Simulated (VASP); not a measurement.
# YIn3 (Pm-3m) in VASP: relaxation of the atoms with r2SCAN

Aim: the relaxation of the atoms of YIn3 with r2SCAN.

Program: VASP 6.6.1. These are calculated values, not measurements. Logs are shortened: lines on timing, memory, paths and dates and some standing lists are left out, and cuts for length are marked.

## (1) The cell of the first run

The structure is cubic, space group Pm-3m (No. 221). Conventional cell: a = 4.557 Å, b = 4.557 Å, c = 4.557 Å, α = 90.00°, β = 90.00°, γ = 90.00°. Y (site symmetry m-3m) has 12 In at 3.22 Å within 4.2 Å. Within 4.2 Å of In (site symmetry 4/mmm) lie 4 Y at 3.22 Å and 8 In at 3.22 Å.

## (2) Relaxation of the atoms, r2SCAN

File POSCAR:

```
YIn3
1.0
    4.5573578800      0.0000000000      0.0000000000
    0.0000000000      4.5573578800      0.0000000000
    0.0000000000      0.0000000000      4.5573578800
Y In
1 3
Direct
    0.0000000000      0.0000000000      0.0000000000
    0.0000000000      0.5000000000      0.5000000000
    0.5000000000      0.0000000000      0.5000000000
    0.5000000000      0.5000000000      0.0000000000
```

File INCAR.step1:

```
PREC = Accurate
ENCUT = 520
ISMEAR = -1
SIGMA = 0.1
LREAL = False
LASPH = True
NELM = 100
GGA = PE
ALGO = Normal
EDIFF = 1E-4
LWAVE = True
LCHARG = False
```

File INCAR.step2:

```
PREC = Accurate
ENCUT = 520
EDIFF = 1E-7
ISMEAR = -1
SIGMA = 0.1
LREAL = False
LASPH = True
NELM = 100
ALGO = Normal
ISIF = 2
LWAVE = False
LCHARG = False
METAGGA = R2SCAN
LMIXTAU = True
IBRION = 2
NSW = 50
EDIFFG = -0.01
ISTART = 1
```

File KPOINTS:

```
regular mesh
0
Gamma
  7 7 7
```

Potentials or basis: VASP PAW PBE potentials, release 64 (Y_sv, In_d).

Launch:

```bash
> cat potpaw_PBE.64/Y_sv/POTCAR potpaw_PBE.64/In_d/POTCAR > POTCAR
> cp INCAR.step1 INCAR
> mpirun -np 1 vasp_std > vasp.out
> cp INCAR.step2 INCAR
> mpirun -np 1 vasp_std > vasp.out
```

OUTCAR:

```text
PREC = Accurate
   ENCUT = 520
   EDIFF = 1E-7
   ISMEAR = -1
   LREAL = False
   LASPH = True
   NELM = 100
   ISIF = 2
   METAGGA = R2SCAN
   IBRION = 2
   NSW = 50
   EDIFFG = -0.01
   ISTART = 1

 ion  position               nearest neighbor table
   1  0.000  0.000  0.000-   2 3.22   3 3.22   4 3.22   2 3.22   3 3.22   2 3.22   4 3.22   2 3.22
                             3 3.22   4 3.22   3 3.22   4 3.22
   2  0.000  0.500  0.500-   1 3.22   3 3.22   4 3.22   1 3.22   4 3.22   1 3.22   3 3.22   1 3.22
                             3 3.22   4 3.22   4 3.22   3 3.22
   3  0.500  0.000  0.500-   1 3.22   2 3.22   4 3.22   1 3.22   4 3.22   2 3.22   4 3.22   4 3.22
                             1 3.22   2 3.22   1 3.22   2 3.22
   4  0.500  0.500  0.000-   1 3.22   2 3.22   3 3.22   2 3.22   3 3.22   1 3.22   3 3.22   3 3.22
                             1 3.22   2 3.22   2 3.22   1 3.22

  LATTYP: Found a simple cubic cell.
 ALAT       =     4.5573578800

  Lattice vectors:

 A1 = (   4.5573578800,   0.0000000000,   0.0000000000)
 A2 = (   0.0000000000,   4.5573578800,   0.0000000000)
 A3 = (   0.0000000000,   0.0000000000,   4.5573578800)

Analysis of symmetry for initial positions (statically):
=====================================================================
 Subroutine PRICEL returns:
 Original cell was already a primitive cell.

 Routine SETGRP: Setting up the symmetry group for a
 simple cubic supercell.

 Subroutine GETGRP returns: Found 48 space group operations
 (whereof 48 operations were pure point group operations)
 out of a pool of 48 trial point group operations.

The static configuration has the point symmetry O_h .

Analysis of symmetry for dynamics (positions and initial velocities):
=====================================================================
 Subroutine PRICEL returns:
 Original cell was already a primitive cell.

 Routine SETGRP: Setting up the symmetry group for a
 simple cubic supercell.

 Subroutine GETGRP returns: Found 48 space group operations
 (whereof 48 operations were pure point group operations)
 out of a pool of 48 trial point group operations.

The dynamic configuration has the point symmetry O_h .

 Subroutine INISYM returns: Found 48 space group operations
 (whereof 48 operations are pure point group operations),
 and found     1 'primitive' translations

----------------------------------------------------------------------------------------

                                     Primitive cell

  volume of cell :      94.6541

  direct lattice vectors                    reciprocal lattice vectors
     4.557357880  0.000000000  0.000000000     0.219425383  0.000000000  0.000000000
     0.000000000  4.557357880  0.000000000     0.000000000  0.219425383  0.000000000
     0.000000000  0.000000000  4.557357880     0.000000000  0.000000000  0.219425383

  length of vectors
     4.557357880  4.557357880  4.557357880     0.219425383  0.219425383  0.219425383

  position of ions in fractional coordinates (direct lattice)
     0.000000000  0.000000000  0.000000000
     0.000000000  0.500000000  0.500000000
     0.500000000  0.000000000  0.500000000
     0.500000000  0.500000000  0.000000000

  ion indices of the primitive-cell ions
   primitive index   ion index
                 1           1
                 2           2
                 3           3
                 4           4

----------------------------------------------------------------------------------------

 KPOINTS: regular mesh

Automatic generation of k-mesh.
 Grid dimensions read from file:
 generate k-points for:    7    7    7

 Generating k-lattice:

  Cartesian coordinates                     Fractional coordinates (reciprocal lattice)
     0.031346483  0.000000000  0.000000000     0.142857143  0.000000000  0.000000000
     0.000000000  0.031346483  0.000000000     0.000000000  0.142857143  0.000000000
     0.000000000  0.000000000  0.031346483     0.000000000  0.000000000  0.142857143

  Length of vectors
     0.031346483  0.031346483  0.031346483

  Shift w.r.t. Gamma in fractional coordinates (k-lattice)
     0.000000000  0.000000000  0.000000000

 Subroutine IBZKPT returns following result:
 ===========================================

 Found     20 irreducible k-points:

 Following reciprocal coordinates:
            Coordinates               Weight
  0.000000  0.000000  0.000000      1.000000
  0.142857  0.000000  0.000000      6.000000
  0.285714  0.000000  0.000000      6.000000
  0.428571  0.000000  0.000000      6.000000
  0.142857  0.142857  0.000000     12.000000
  0.285714  0.142857  0.000000     24.000000
[... 12 lines left out ...]
  0.428571  0.428571  0.285714     24.000000
  0.428571  0.428571  0.428571      8.000000
   k-points           NKPTS =     20   k-points in BZ     NKDIM =     20   number of bands    NBANDS=     30
   number of dos      NEDOS =    301   number of ions     NIONS =      4
   total plane-waves  NPLWV =  46656
   dimension x,y,z NGX =    36 NGY =   36 NGZ =   36
   dimension x,y,z NGXF=    72 NGYF=   72 NGZF=   72
   ions per type =               1   3
   NGX,Y,Z   is equivalent  to a cutoff of  13.13, 13.13, 13.13 a.u.
   NGXF,Y,Z  is equivalent  to a cutoff of  26.26, 26.26, 26.26 a.u.
 SYSTEM =  unknown system
   PREC   = accura    normal or accurate (medium, high low for compatibility)
   ISTART =      1    job   : 0-new  1-cont  2-samecut
   ICHARG =      0    charge: 1-file 2-atom 10-const
   ISPIN  =      1    spin polarized calculation?
   LNONCOLLINEAR =      F non collinear calculations
   LSORBIT =      F    spin-orbit coupling
   LASPH  =      T    aspherical Exc in radial PAW
   ENCUT  =  520.0 eV  38.22 Ry    6.18 a.u.   8.47  8.47  8.47*2*pi/ulx,y,z
   NELM   =    100;   NELMIN=  2; NELMDL=  0     # of ELM steps
   EDIFF  = 0.1E-06   stopping-criterion for ELM
   LREAL  =      F    real-space projection
   EDIFFG = -.1E-01   stopping-criterion for IOM
   NSW    =     50    number of steps for IOM
   IBRION =      2    ionic relax: 0-MD 1-quasi-New 2-CG
   NFREE  =      1    steps in history (QN), initial steepest desc. (CG)
   ISIF   =      2    stress and relaxation
   ISYM   =      2    0-nonsym 1-usesym 2-fastsym
   POTIM  = 0.5000    time-step for ionic-motion
   TEBEG  =    0.0;   TEEND  =   0.0 temperature during run
   PSTRESS=    0.0 pullay stress
   NELECT =      50.0000    total number of electrons
   NUPDOWN=      -1.0000    fix difference up-down
   EMIN   =  10.00;   EMAX   =-10.00  energy-range for DOS
   EFERMI =   0.00;   METHOD = LEGACY
   ISMEAR =    -1;   SIGMA  =   0.10  broadening in eV -4-tet -1-fermi 0-gaus
   EFERMI_NEDOS =   21; number of points for ismear=-14 and -15
   IALGO  =     38    algorithm
   IMIX   =      4    mixing-type and parameters
     AMIX     =   0.40;   BMIX     =  1.00
     AMIX_MAG =   1.60;   BMIX_MAG =  1.00
  volume/ion in A,a.u.               =      23.66       159.69
  Fermi-wavevector in a.u.,A,eV,Ry     =   1.323381  2.500828 23.828405  1.751338
  Thomas-Fermi vector in A             =   2.452994
   LORBIT       =      0    0 simple, 1 ext, 2 COOP (PROOUT), +10 PAW based schemes
   METAGGA = R2SCAN    functional components
   LHFCALC =     F    Hartree Fock is set to
   AEXX    =    0.0000 exact exchange contribution
   IVDW    =     0    specifies the selected vdW correction
   LEPSILON=     F    determine dielectric tensor
   LRPA    =     F    only Hartree local field effects (RPA)
 conjugate gradient relaxation of ions
 non-spin polarized calculation
  energy-cutoff  :      520.00
  volume of cell :       94.65
 maximum number of plane-waves:      2566
 NGX is ok and might be reduce to    36
   NGX = 17   NGY = 17   NGZ = 17

 number of electron      50.0000013 magnetization

 Free energy of the ion-electron system (eV)
  ---------------------------------------------------
  ext. energy  EPLUGINS =         0.00000000
  ---------------------------------------------------
  free energy    TOTEN  =       -90.14002296 eV

  energy without entropy =      -90.07363718  energy(sigma->0) =      -90.10683007

 E-fermi :   7.8040     XC(G=0): -11.6381

 val. band max:        7.7838775382   @ k =   0.4286   0.1429   0.0000
 cond. band min:       7.8251234062   @ k =   0.4286   0.2857   0.0000
 fundamental gap:      0.0412458680
 Fermi energy:         7.8039990969

 k-point     1 :       0.0000    0.0000    0.0000
  band No.  band energies     occupation
      1     -36.4444      2.00000
      2     -15.8346      2.00000
      3     -15.8346      2.00000
      4     -15.8346      2.00000
      5      -7.6606      2.00000
      6      -7.6606      2.00000
[... 22 lines left out ...]
     29      11.0189      0.00000
     30      11.9845      0.00000

 k-point     2 :       0.1429    0.0000    0.0000
  band No.  band energies     occupation
      1     -36.4441      2.00000
      2     -15.8440      2.00000
      3     -15.8352      2.00000
      4     -15.8352      2.00000
      5      -7.6532      2.00000
      6      -7.6300      2.00000
[... 22 lines left out ...]
     29      10.1400      0.00000
     30      11.4488      0.00000

 k-point     3 :       0.2857    0.0000    0.0000
  band No.  band energies     occupation
      1     -36.4436      2.00000
      2     -15.8649      2.00000
      3     -15.8366      2.00000
      4     -15.8366      2.00000
      5      -7.6356      2.00000
      6      -7.5666      2.00000
[... 22 lines left out ...]
     29      10.1275      0.00000
     30      11.7476      0.00000

 k-point     4 :       0.4286    0.0000    0.0000
  band No.  band energies     occupation
      1     -36.4432      2.00000
      2     -15.8816      2.00000
      3     -15.8378      2.00000
      4     -15.8378      2.00000
      5      -7.6200      2.00000
      6      -7.4985      2.00000
[... 484 lines left out ...]
     29      11.2946      0.00000
     30      11.4579      0.00000

 k-point    19 :       0.4286    0.4286    0.2857
  band No.  band energies     occupation
      1     -36.4417      2.00000
      2     -15.8679      2.00000
      3     -15.8664      2.00000
      4     -15.8551      2.00000
      5      -7.5201      2.00000
      6      -7.4779      2.00000
[... 22 lines left out ...]
     29      11.6889      0.00000
     30      12.1297      0.00000

 k-point    20 :       0.4286    0.4286    0.4286
  band No.  band energies     occupation
      1     -36.4414      2.00000
      2     -15.8649      2.00000
      3     -15.8631      2.00000
      4     -15.8631      2.00000
      5      -7.5273      2.00000
      6      -7.5087      2.00000
[... 22 lines left out ...]
     29      11.1484      0.00000
     30      12.4437      0.00000

------------------------ aborting loop because EDIFF is reached ----------------------------------------

  FORCE on cell =-STRESS in cart. coord.  units (eV):
  Direction    XX          YY          ZZ          XY          YZ          ZX
  --------------------------------------------------------------------------------------
  -------------------------------------------------------------------------------------
  Total        1.5699470      1.5699470      1.5699470     -0.0000000      0.0000000      0.0000000
  in kB       26.5739528     26.5739528     26.5739528     -0.0000000      0.0000000      0.0000000
  external PRESSURE =      26.5739528 kB  Pullay stress =       0.0000000 kB

 VOLUME and BASIS-vectors are now :
 -----------------------------------------------------------------------------
  energy-cutoff  :      520.00
  volume of cell :       94.65
      direct lattice vectors                 reciprocal lattice vectors
     4.557357880  0.000000000  0.000000000     0.219425383  0.000000000  0.000000000
     0.000000000  4.557357880  0.000000000     0.000000000  0.219425383  0.000000000
     0.000000000  0.000000000  4.557357880     0.000000000  0.000000000  0.219425383

 POSITION                                       TOTAL-FORCE (eV/Angst)
 -----------------------------------------------------------------------------------
      0.00000      0.00000      0.00000         0.000000      0.000000      0.000000
      0.00000      2.27868      2.27868         0.000000      0.000000      0.000000
      2.27868      0.00000      2.27868         0.000000      0.000000      0.000000
      2.27868      2.27868      0.00000         0.000000      0.000000      0.000000
 -----------------------------------------------------------------------------------
    total drift:                                0.000000      0.000000      0.000000

  FREE ENERGIE OF THE ION-ELECTRON SYSTEM (eV)
  ---------------------------------------------------
  free  energy   TOTEN  =       -90.1400229601 eV

  energy  without entropy=      -90.0736371755  energy(sigma->0) =      -90.10683007

 reached required accuracy - stopping structural energy minimisation
```

Wall time 5.7 min (1 thread of Intel Xeon 8481C, shared host); peak memory 0.25 GiB.

What came out:

```
Free energy             : -90.1400 eV
Pressure after relaxing : 2.7 GPa
Band gap on the k mesh  : zero (bands 25 and 26 overlap by 2.86 eV)
```

Final structure:
```
Y In
1.0
     4.55736    0.00000    0.00000
     0.00000    4.55736    0.00000
     0.00000    0.00000    4.55736
Y In
1 3
Direct
  0.00000 0.00000 0.00000
  0.00000 0.50000 0.50000
  0.50000 0.00000 0.50000
  0.50000 0.50000 0.00000
```

Levels at points of the mesh, in eV from the Fermi level:
```csv
k point,band 21,band 22,band 23,band 24,band 25,band 26,band 27,band 28,band 29,band 30
"(0.00, 0.00, 0.00)",-2.90,-2.90,-1.85,-1.85,-1.85,2.29,2.29,2.29,3.21,4.18
```

Caveat: the relaxation stopped at its first step, so nothing moved; the PAW data sets were made with another functional, which shifts forces and pressure a little; spin-orbit coupling is left out, which moves the levels of the heavy elements.

The gap in the log of VASP goes by the Fermi energy; the results here count the filled bands.